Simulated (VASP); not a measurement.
# FeB2 (P6/mmm) in VASP: single point with LDA

Aim: the single point of FeB2 with LDA.

Everything below comes from runs of VASP 6.6.1. Logs are shortened: lines on timing, memory, paths and dates and some standing lists are left out, and cuts for length are marked.

### 1 Starting point

Symmetry: P6/mmm, No. 191, hexagonal system. Conventional cell: a = 3.114 Å, b = 3.114 Å, c = 3.104 Å, α = 90.00°, β = 90.00°, γ = 120.00°. Fe (site symmetry 6/mmm) has 12 B at 2.38 Å as nearest neighbours. Around B (site symmetry -6m2) lie 3 B at 1.80 Å.

### 2 Single point, LDA

The input, INCAR:

```
SYSTEM = FeB2
PREC = Accurate ; ENCUT = 520
EDIFF = 1E-6 ; ISMEAR = -1
SIGMA = 0.05 ; LREAL = .FALSE.
LASPH = .TRUE. ; NELM = 80
ALGO = Normal ; ISIF = 2
LWAVE = .FALSE. ; LCHARG = .FALSE.
GGA = CA ; NBANDS = 14
```

The input, KPOINTS:

```
regular mesh
0
G
  9 9 8
  0 0 0
```

The input, POSCAR:

```
FeB2
1.0
    3.1144537800      0.0000000000      0.0000000000
   -1.5572268900      2.6971960900      0.0000000000
    0.0000000000      0.0000000000      3.1042256800
Fe B
1 2
Direct
    0.0000000000      0.0000000000      0.0000000000
    0.3333333333      0.6666666667      0.5000000000
    0.6666666667      0.3333333333      0.5000000000
```

Potentials or basis: VASP PAW LDA potentials, release 64 (Fe, B).

Started as:

```bash
$ cat potpaw_LDA.64/Fe/POTCAR potpaw_LDA.64/B/POTCAR > POTCAR
$ mpirun -np 1 vasp_std > vasp.out
```

OUTCAR:

```text
SYSTEM = FeB2
   PREC = Accurate
   ENCUT = 520
   EDIFF = 1E-6
   ISMEAR = -1
   LREAL = .FALSE.
   LASPH = .TRUE.
   NELM = 80
   ISIF = 2
   GGA = CA

 ion  position               nearest neighbor table
   1  0.000  0.000  0.000-   2 2.38   2 2.38   3 2.38   3 2.38   2 2.38   3 2.38   2 2.38   3 2.38
                             3 2.38   3 2.38   2 2.38   2 2.38
   2  0.333  0.667  0.500-   3 1.80   3 1.80   3 1.80   1 2.38   1 2.38   1 2.38   1 2.38   1 2.38
                             1 2.38
   3  0.667  0.333  0.500-   2 1.80   2 1.80   2 1.80   1 2.38   1 2.38   1 2.38   1 2.38   1 2.38
                             1 2.38

  LATTYP: Found a hexagonal cell.
 ALAT       =     3.1144537800
 C/A-ratio  =     0.9967159249

  Lattice vectors:

 A1 = (   3.1144537800,   0.0000000000,   0.0000000000)
 A2 = (  -1.5572268900,   2.6971960900,   0.0000000000)
 A3 = (   0.0000000000,   0.0000000000,   3.1042256800)

Analysis of symmetry for initial positions (statically):
=====================================================================
 Subroutine PRICEL returns:
 Original cell was already a primitive cell.

 Routine SETGRP: Setting up the symmetry group for a
 hexagonal supercell.

 Subroutine GETGRP returns: Found 24 space group operations
 (whereof 24 operations were pure point group operations)
 out of a pool of 24 trial point group operations.

The static configuration has the point symmetry D_6h.

Analysis of symmetry for dynamics (positions and initial velocities):
=====================================================================
 Subroutine PRICEL returns:
 Original cell was already a primitive cell.

 Routine SETGRP: Setting up the symmetry group for a
 hexagonal supercell.

 Subroutine GETGRP returns: Found 24 space group operations
 (whereof 24 operations were pure point group operations)
 out of a pool of 24 trial point group operations.

The dynamic configuration has the point symmetry D_6h.

 Subroutine INISYM returns: Found 24 space group operations
 (whereof 24 operations are pure point group operations),
 and found     1 'primitive' translations

----------------------------------------------------------------------------------------

                                     Primitive cell

  volume of cell :      26.0764

  direct lattice vectors                    reciprocal lattice vectors
     3.114453780  0.000000000  0.000000000     0.321083590  0.185377697  0.000000000
[... 95 lines left out ...]
   ISYM   =      2    0-nonsym 1-usesym 2-fastsym
   POTIM  = 0.5000    time-step for ionic-motion
   TEBEG  =    0.0;   TEEND  =   0.0 temperature during run
   PSTRESS=    0.0 pullay stress
   NELECT =      14.0000    total number of electrons
   NUPDOWN=      -1.0000    fix difference up-down
   EMIN   =  10.00;   EMAX   =-10.00  energy-range for DOS
   EFERMI =   0.00;   METHOD = LEGACY
   ISMEAR =    -1;   SIGMA  =   0.05  broadening in eV -4-tet -1-fermi 0-gaus
   EFERMI_NEDOS =   21; number of points for ismear=-14 and -15
   IALGO  =     38    algorithm
   IMIX   =      4    mixing-type and parameters
     AMIX     =   0.40;   BMIX     =  1.00
     AMIX_MAG =   1.60;   BMIX_MAG =  1.00
  volume/ion in A,a.u.               =       8.69        58.66
  Fermi-wavevector in a.u.,A,eV,Ry     =   1.330561  2.514397 24.087670  1.770394
  Thomas-Fermi vector in A             =   2.459639
   LORBIT       =      0    0 simple, 1 ext, 2 COOP (PROOUT), +10 PAW based schemes
   GGA     = CA    functional components
   LHFCALC =     F    Hartree Fock is set to
   AEXX    =    0.0000 exact exchange contribution
   IVDW    =     0    specifies the selected vdW correction
   LEPSILON=     F    determine dielectric tensor
   LRPA    =     F    only Hartree local field effects (RPA)
 non-spin polarized calculation
  energy-cutoff  :      520.00
  volume of cell :       26.08
 maximum number of plane-waves:       712
 NGX is ok and might be reduce to    24
   NGX = 11   NGY = 11   NGZ = 11

 number of electron      13.9999994 magnetization

 Free energy of the ion-electron system (eV)
  ---------------------------------------------------
  ext. energy  EPLUGINS =         0.00000000
  ---------------------------------------------------
  free energy    TOTEN  =       -23.72932414 eV

  energy without entropy =      -23.69177331  energy(sigma->0) =      -23.71054873

 E-fermi :   6.4883     XC(G=0): -12.5902

 val. band max:        6.4833244565   @ k =   0.4444   0.1111   0.1250
 cond. band min:       6.5027579030   @ k =   0.4444   0.1111   0.0000
 fundamental gap:      0.0194334465
 Fermi energy:         6.4882645981

 k-point     1 :       0.0000    0.0000    0.0000
  band No.  band energies     occupation
      1      -7.0197      2.00000
      2       3.3429      2.00000
      3       3.3429      2.00000
      4       4.0161      2.00000
      5       4.6200      2.00000
      6       5.6975      2.00000
      7       5.6975      2.00000
      8       8.1816      0.00000
      9       8.1816      0.00000
     10      11.3002      0.00000
     11      11.3002      0.00000
     12      13.0061      0.00000
     13      13.5871      0.00000
     14      15.8728      0.00000
[... 377 lines left out ...]
      1      -1.9870      2.00000
      2      -1.9870      2.00000
      3      -0.7982      2.00000
      4       3.9967      2.00000
      5       3.9967      2.00000
      6       6.0520      1.99967
      7       6.0920      1.99928
      8       6.0920      1.99928
      9      10.5530      0.00000
     10      10.5530      0.00000
     11      15.0156      0.00000
     12      15.9031      0.00000
     13      15.9031      0.00000
     14      18.1019      0.00000

 [... further k-points ...]
[... 5 lines left out ...]
  --------------------------------------------------------------------------------------
  -------------------------------------------------------------------------------------
  Total       -7.3036976     -7.3036976     -7.0487415      0.0000000      0.0000000     -0.0000000
  in kB     -448.7512466   -448.7512458   -433.0863212      0.0000000      0.0000000     -0.0000000
  external PRESSURE =    -443.5296045 kB  Pullay stress =       0.0000000 kB

 VOLUME and BASIS-vectors are now :
 -----------------------------------------------------------------------------
  energy-cutoff  :      520.00
  volume of cell :       26.08
      direct lattice vectors                 reciprocal lattice vectors
     3.114453780  0.000000000  0.000000000     0.321083590  0.185377697  0.000000000
    -1.557226890  2.697196090  0.000000000     0.000000000  0.370755394  0.000000000
     0.000000000  0.000000000  3.104225680     0.000000000  0.000000000  0.322141527

 POSITION                                       TOTAL-FORCE (eV/Angst)
 -----------------------------------------------------------------------------------
      0.00000      0.00000      0.00000        -0.000000      0.000000      0.000000
     -0.00000      1.79813      1.55211         0.000000      0.000000     -0.000000
      1.55723      0.89907      1.55211        -0.000000     -0.000000      0.000000
 -----------------------------------------------------------------------------------
    total drift:                               -0.000000      0.000000      0.000000

  FREE ENERGIE OF THE ION-ELECTRON SYSTEM (eV)
  ---------------------------------------------------
  free  energy   TOTEN  =       -23.7293241413 eV

  energy  without entropy=      -23.6917733094  energy(sigma->0) =      -23.71054873
```

stdout:

```text
POSCAR found type information on POSCAR FeB
 POSCAR found :  2 types and       3 ions
 scaLAPACK will be used
 LDA part: xc-table for (Slater(with rela. corr.)+CA(PZ))
 , standard interpolation
 POSCAR, INCAR and KPOINTS ok, starting setup
 FFT: planning ... GRIDC
 FFT: planning ... GRID_SOFT
 FFT: planning ... GRID
 WAVECAR not read
 entering main loop
```

Run time: 7.6 s. Hardware: 1 thread of Intel Xeon Platinum 8559C (Emerald Rapids), shared host; peak memory 0.14 GiB.

Results:

```
Free energy            : -23.7293 eV
Pressure               : -44.4 GPa
Band gap on the k mesh : none (metal or under the smearing width)
```

Caveat: the pressure on the cell as given is tens of GPa. Spin polarisation is off, so any magnetic state and its effect on volume and gap are missing.
